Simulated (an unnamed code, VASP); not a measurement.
# Li16S7 (V_S) in two plane-wave programs

Wanted: the spread between two codes on one cell, functional and k mesh. The cell is taken from a series of runs on this material, whose earlier steps may have relaxed, scaled, displaced or heated it; both programs get it as it stands.

Calculated with the unnamed code; plane waves, with VASP 6.6.1 beside it; r2SCANh with an exact-exchange share of 0.1.

In doubt: a hybrid run on one k-point (step 3), which bears on gaps, levels and energies.

## 1. Starting point

The cell holds 23 atoms: 16 Li and 7 S. Its edges and angles: a = 8.048 Å, b = 8.048 Å, c = 8.048 Å, α = 60.0°, β = 60.0°, γ = 60.0°. It derives from Li2S (Li2S (Fm-3m)). Nearest the centre at fractional (0.500, 0.500, 0.500): Li5 at 2.83 Å, Li16 at 2.83 Å, Li14 at 2.83 Å, Li8 at 2.83 Å, Li9 at 2.83 Å, Li3 at 2.84 Å, Li1 at 2.84 Å, Li12 at 2.84 Å. The cell carries charge +2.

As a file:

```
Li S
1.0
     0.00000    5.69054    5.69054
     5.69054    0.00000    5.69054
     5.69054    5.69054    0.00000
Li S
16 7
Cartesian
  4.0525 4.0562 4.0463
  1.3611 1.3679 1.3572
  7.3231 7.3303 4.0474
  4.3208 4.3256 1.3573
  7.3239 4.0571 7.3201
  4.3212 1.3692 4.3188
  10.0117 7.0575 7.0505
  7.3217 4.0548 4.0481
  4.0492 7.3284 7.3211
  1.3613 4.3288 4.3183
  7.0502 10.0181 7.0497
  4.0519 7.3284 4.0485
  7.0529 7.0568 10.0093
  4.0499 4.0581 7.3198
  10.0092 10.0181 10.0089
  7.3245 7.3292 7.3198
  5.6847 0.0014 5.6839
  8.5311 8.5366 11.3746
  2.8389 0.0024 2.8399
  5.6867 8.5361 8.5271
  5.6855 2.8492 8.5287
  8.5330 5.6924 8.5295
  2.8429 2.8491 5.6833
```

## 2. VASP: single point, r2SCANh with an exact-exchange share of 0.1

With cell and atoms fixed, the geometry can't cause a difference; cores, projectors, grids and the points listed under the comparison can.

Lines of VASP's logs that name or quote its potential files are left out.

The run reads the wave functions of an earlier VASP run, which isn't shown here.

Input file INCAR:

```
SYSTEM = Li16S7
PREC = Accurate
ENCUT = 650
EDIFF = 1E-06
NELM = 100
ISMEAR = -1
SIGMA = 0.01
LREAL = Auto
ALGO = Normal
LHFCALC = .TRUE.
AEXX = 0.1
METAGGA = R2SCAN
LASPH = .TRUE.
NELECT = 88
NBANDS = 67
PRECFOCK = Fast
LORBIT = 11
LWAVE = .FALSE.
LCHARG = .FALSE.
ISIF = 2
```

Input file POSCAR:

```
Li16S7
1.0
    0.0000000000      5.6905424050      5.6905424050
    5.6905424050      0.0000000000      5.6905424050
    5.6905424050      5.6905424050      0.0000000000
Li S
16 7
Direct
    0.3558659075      0.3551989017      0.3569395255
    0.1198400670      0.1186531822      0.1205343040
    0.3562632424      0.3549893811      0.9318998168
    0.1196840788      0.1188407951      0.6404482801
    0.3561485955      0.9302114582      0.3568120689
    0.1200990223      0.6388473282      0.1205145685
    0.3599145598      0.8790707240      0.8802939517
    0.0686421929      0.6427334350      0.6439092560
    0.9314010265      0.3551416396      0.3564225609
    0.6401637482      0.1186838098      0.1205337468
    0.8801921727      0.3586478045      0.8802847970
    0.6436112934      0.0678251939      0.6442127875
    0.8798112655      0.8791286708      0.3602830117
    0.6438706407      0.6424317874      0.0692553991
    0.8802159352      0.8786571563      0.8802676486
    0.6435606260      0.6427411933      0.6443973225
    0.0000448190      0.9987859280      0.0001953313
    0.9999111868      0.9989468479      0.5002271163
    0.0003024748      0.4987589720      0.0001202491
    0.9995972263      0.4988731194      0.5004487428
    0.5001593842      0.9985975339      0.0005232715
    0.4998552312      0.9990309279      0.5004707818
    0.4999106749      0.4988230373      0.0007584573
```

Input file KPOINTS:

```
Automatic mesh
0
Gamma
1 1 1
0 0 0
```

The projector-augmented-wave data sets are Li_sv and S (PBE family, release 64).

Started as:

```bash
export OMP_NUM_THREADS=3
mpirun -np 1 vasp_gam
```

Numbers of over 12 decimals in the logs are rounded to 6 here.

What it wrote:

```text
[banner, memory and clock lines left out]
running    1 mpi-ranks, on    1 nodes
 distrk:  each k-point on    1 cores,    1 groups
 distr:  one band on    1 cores,    1 groups
 Offloading initialized ...    1 GPUs detected
 POSCAR found type information on POSCAR LiS
 POSCAR found :  2 types and      23 ions
|                                                                             |
|               ----> ADVICE to this user running VASP <----                  |
|                                                                             |
|     You enforced a specific xc type in the INCAR file but a different       |
|     [... a line on the potential file left out ...]
|     I HOPE YOU KNOW WHAT YOU ARE DOING!                                     |
|                                                                             |

 LDA part: xc-table for (None), standard interpolation
 found WAVECAR, reading the header
 POSCAR, INCAR and KPOINTS ok, starting setup
 FFT: planning ... GRIDC
 FFT: planning ... GRID_SOFT
 FFT: planning ... GRID
 reading WAVECAR
 the WAVECAR file was read successfully
 initial charge from wavefunction
 entering main loop
       N       E                     dE             d eps       ncg     rms          rms(c)
DAV:   1    -0.132434899294E+03   -0.13243E+03   -0.53187E+00   134   0.136E+01    0.459E+00
DAV:   2    -0.132552533342E+03   -0.11763E+00   -0.35233E-01   204   0.239E+00    0.248E+00
DAV:   3    -0.132602823908E+03   -0.50291E-01   -0.36600E-02   196   0.104E+00    0.146E+00
DAV:   4    -0.132629014302E+03   -0.26190E-01   -0.15881E-02   212   0.691E-01    0.909E-01
DAV:   5    -0.132642198723E+03   -0.13184E-01   -0.83025E-03   172   0.518E-01    0.564E-01
DAV:   6    -0.132648492972E+03   -0.62942E-02   -0.36570E-03   204   0.356E-01    0.353E-01
DAV:   7    -0.132651495961E+03   -0.30030E-02   -0.15711E-03   196   0.239E-01    0.220E-01
DAV:   8    -0.132652952090E+03   -0.14561E-02   -0.71268E-04   212   0.163E-01    0.137E-01
DAV:   9    -0.132653677404E+03   -0.72531E-03   -0.31953E-04   188   0.114E-01    0.859E-02
DAV:  10    -0.132654055104E+03   -0.37770E-03   -0.15456E-04   172   0.800E-02    0.533E-02
DAV:  11    -0.132654264580E+03   -0.20948E-03   -0.73888E-05   180   0.563E-02    0.333E-02
DAV:  12    -0.132654388785E+03   -0.12420E-03   -0.36461E-05   164   0.394E-02    0.207E-02
DAV:  13    -0.132654467247E+03   -0.78463E-04   -0.17833E-05   172   0.289E-02    0.130E-02
DAV:  14    -0.132654520121E+03   -0.52874E-04   -0.95843E-06   164   0.207E-02    0.818E-03
[...]
DAV:  22    -0.132654649574E+03   -0.48303E-05   -0.18229E-07   100   0.280E-03    0.633E-04
DAV:  23    -0.132654653441E+03   -0.38670E-05   -0.13120E-07   100   0.215E-03    0.543E-04
DAV:  24    -0.132654656484E+03   -0.30429E-05   -0.81484E-08   100   0.170E-03    0.453E-04
DAV:  25    -0.132654658759E+03   -0.22755E-05   -0.56167E-08   100   0.139E-03    0.384E-04
DAV:  26    -0.132654660564E+03   -0.18048E-05   -0.37874E-08   100   0.113E-03    0.318E-04
DAV:  27    -0.132654662009E+03   -0.14445E-05   -0.25322E-08    76   0.918E-04    0.273E-04
DAV:  28    -0.132654663128E+03   -0.11189E-05   -0.17496E-08    76   0.758E-04    0.225E-04
DAV:  29    -0.132654664034E+03   -0.90617E-06   -0.11991E-08    76   0.617E-04
   1 F= -.13265466E+03 E0= -.13265466E+03  d E =-.968572E-15
```

Parts of OUTCAR (step 2):

```text
NELECT = 88

 ion  position               nearest neighbor table
   1  0.356  0.355  0.357-  22 2.37  23 2.37  20 2.37
   2  0.120  0.119  0.121-  17 2.37  18 2.50  19 2.50  21 2.50
   3  0.356  0.355  0.932-  19 2.37  23 2.37  21 2.37
   4  0.120  0.119  0.640-  17 2.36  18 2.50  20 2.50  22 2.50
   5  0.356  0.930  0.357-  22 2.37  18 2.37  21 2.37
   6  0.120  0.639  0.121-  17 2.37  23 2.50  20 2.50  19 2.50
   7  0.360  0.879  0.880-  17 2.36  22 2.50  21 2.50  23 2.50
   8  0.069  0.643  0.644-  18 2.37  19 2.37  20 2.37
   9  0.931  0.355  0.356-  20 2.37  18 2.37  19 2.37
  10  0.640  0.119  0.121-  17 2.36  22 2.50  21 2.50  23 2.50
  11  0.880  0.359  0.880-  17 2.36  20 2.50  19 2.50  23 2.50
  12  0.644  0.068  0.644-  21 2.37  18 2.37  22 2.37
  13  0.880  0.879  0.360-  17 2.37  18 2.50  22 2.50  20 2.50
  14  0.644  0.642  0.069-  23 2.37  21 2.37  19 2.37
  15  0.880  0.879  0.880-  17 2.36  19 2.50  18 2.50  21 2.50
  16  0.644  0.643  0.644-  20 2.37  22 2.37  23 2.37
  17  0.000  0.999  0.000-   4 2.36  11 2.36   7 2.36  10 2.36  15 2.36   6 2.37   2 2.37  13 2.37

  LATTYP: Found a face centered cubic cell.
 ALAT       =    11.3810848100

 Subroutine GETGRP returns: Found  1 space group operations
 (whereof  1 operations were pure point group operations)

The static configuration has the point symmetry C_1 .

 Found      1 irreducible k-points:

   k-points           NKPTS =      1   k-points in BZ     NKDIM =      1   number of bands    NBANDS=     67

   dimension x,y,z NGX =    70 NGY =   70 NGZ =   70
   dimension x,y,z NGXF=   140 NGYF=  140 NGZF=  140

   ENCUT  =  650.0 eV  47.77 Ry    6.91 a.u.  16.73 16.73 16.73*2*pi/ulx,y,z

 k-points in reciprocal lattice and weights: Automatic mesh
   0.00000000  0.00000000  0.00000000       1.000

  exchange ACFDT corr.  =         0.00000000  see jH, gK, PRB 81, 115126

 average (electrostatic) potential at core
       1 -63.7274       2 -63.4006       3 -63.7250       4 -63.4021       5 -63.7321
       6 -63.3991       7 -63.3974       8 -63.7326       9 -63.7289      10 -63.3997
      11 -63.3960      12 -63.7290      13 -63.4042      14 -63.7279      15 -63.3993
      16 -63.7321      17 -88.4718      18 -88.7580      19 -88.7526      20 -88.7564
      21 -88.7516      22 -88.7561      23 -88.7519

 E-fermi :   0.8144

 k-point     1 :       0.0000    0.0000    0.0000
  band No.  band energies     occupation
    ...
     40       0.1911      2.00000
     41       0.1918      2.00000
     42       0.4588      2.00000
     43       0.4616      2.00000
     44       0.4619      2.00000
     45       3.3848      0.00000
     46       5.1876      0.00000
     47       5.5670      0.00000
     48       5.5685      0.00000
     49       7.4619      0.00000
    ...

  Total       -3.7380825     -3.7098730     -3.7903309      0.0051231      0.0160496     -0.0064610
  in kB      -16.2505655    -16.1279304    -16.4777049      0.0222717      0.0697726     -0.0280881
  external PRESSURE =     -16.2854003 kB  Pullay stress =       0.0000000 kB

  energy-cutoff  :      650.00
  volume of cell :      368.55
      direct lattice vectors                 reciprocal lattice vectors
     0.000000000  5.690542405  5.690542405    -0.087865086  0.087865086  0.087865086
     5.690542405  0.000000000  5.690542405     0.087865086 -0.087865086  0.087865086
     5.690542405  5.690542405  0.000000000     0.087865086  0.087865086 -0.087865086

 POSITION                                       TOTAL-FORCE (eV/Angst)
 -----------------------------------------------------------------------------------
      4.05245      4.05625      4.04634        -0.007028     -0.009651     -0.011985
      1.36111      1.36786      1.35716        -0.005715     -0.028642      0.020639
      7.32310      7.33035      4.04741         0.010565      0.008893     -0.011698
      4.32077      4.32557      1.35734         0.022109      0.014565      0.013858
      7.32386      4.05713      7.32009         0.002631     -0.009024      0.000047
      4.32118      1.36922      4.31882        -0.012558      0.007924      0.000515
     10.01174      7.05746      7.05050         0.013679     -0.010101      0.000047
      7.32169      4.05480      4.04811         0.013301     -0.004340     -0.017376
      4.04919      7.32841      7.32113        -0.019357      0.004212      0.014783
      1.36128      4.32878      4.31825         0.001806     -0.003029      0.014711
      7.05020     10.01807      7.04967         0.008794      0.013659      0.007537
      4.05188      7.32842      4.04846        -0.014129      0.014803     -0.023262
      7.05292      7.05681     10.00932        -0.003244     -0.004831     -0.002042
      4.04989      4.05807      7.31976        -0.010920     -0.008422      0.015781
     10.00924     10.01811     10.00894         0.001940     -0.008706     -0.003162
      7.32452      7.32918      7.31976         0.005984      0.016204      0.003989
      5.68475      0.00137      5.68389        -0.001282      0.004955     -0.007614
      8.53111      8.53660     11.37459        -0.003230     -0.002029     -0.003075
      2.83889      0.00241      2.83993        -0.003672      0.001007     -0.003011
      5.68668      8.53608      8.52711        -0.000749     -0.000945     -0.003013
      5.68554      2.84916      8.52874         0.003298     -0.000554     -0.001976
      8.53298      5.69240      8.52948         0.001946      0.001020      0.000405
      2.84289      2.84908      5.68334        -0.004172      0.003031     -0.004097
 -----------------------------------------------------------------------------------
    total drift:                               -0.031645      0.026244     -0.065585

  FREE ENERGIE OF THE ION-ELECTRON SYSTEM (eV)
  ---------------------------------------------------
  free  energy   TOTEN  =      -132.6546640337 eV

  energy  without entropy=     -132.6546640337  energy(sigma->0) =     -132.65466403

 total charge
# of ion       s       p       d       tot
------------------------------------------
    1        2.016   0.021   0.000   2.037
    2        2.013   0.020   0.000   2.033
    3        2.016   0.021   0.000   2.037
    4        2.013   0.020   0.000   2.033
    5        2.016   0.021   0.000   2.037
    6        2.013   0.020   0.000   2.033
    7        2.013   0.020   0.000   2.033
    8        2.016   0.021   0.000   2.037
    9        2.016   0.021   0.000   2.037
   10        2.013   0.020   0.000   2.033
   11        2.013   0.020   0.000   2.033
   12        2.016   0.021   0.000   2.037
   13        2.013   0.020   0.000   2.033
   14        2.016   0.021   0.000   2.037
   15        2.013   0.020   0.000   2.033
   16        2.016   0.021   0.000   2.037
   17        1.273   2.604   0.000   3.876
   18        1.274   2.561   0.000   3.835
   19        1.274   2.561   0.000   3.834
   20        1.274   2.561   0.000   3.835
   21        1.274   2.560   0.000   3.834
   22        1.274   2.561   0.000   3.834
   23        1.274   2.561   0.000   3.834
--------------------------------------------------
tot         41.148  18.292   0.000  59.440
```

The run ends at a pressure of -1.63 GPa, with forces up to 0.036 eV/Å.

(Continued in part 2 of 2.)

[Lines on the potential files, build, host, timing and source positions are cut from VASP's logs without a mark.]

[Logs are printed without paths, hosts, clocks, repeated set-up lines and the standing remarks that a program may print on its own settings, such as how far it seeks lower states.]

[Hosts, paths, dates, database ids (printed as entryN), source tags and the programs' standing remarks are cut or masked in the printed files.]

[VASP runs that did not converge can be left out without a line of their own.]
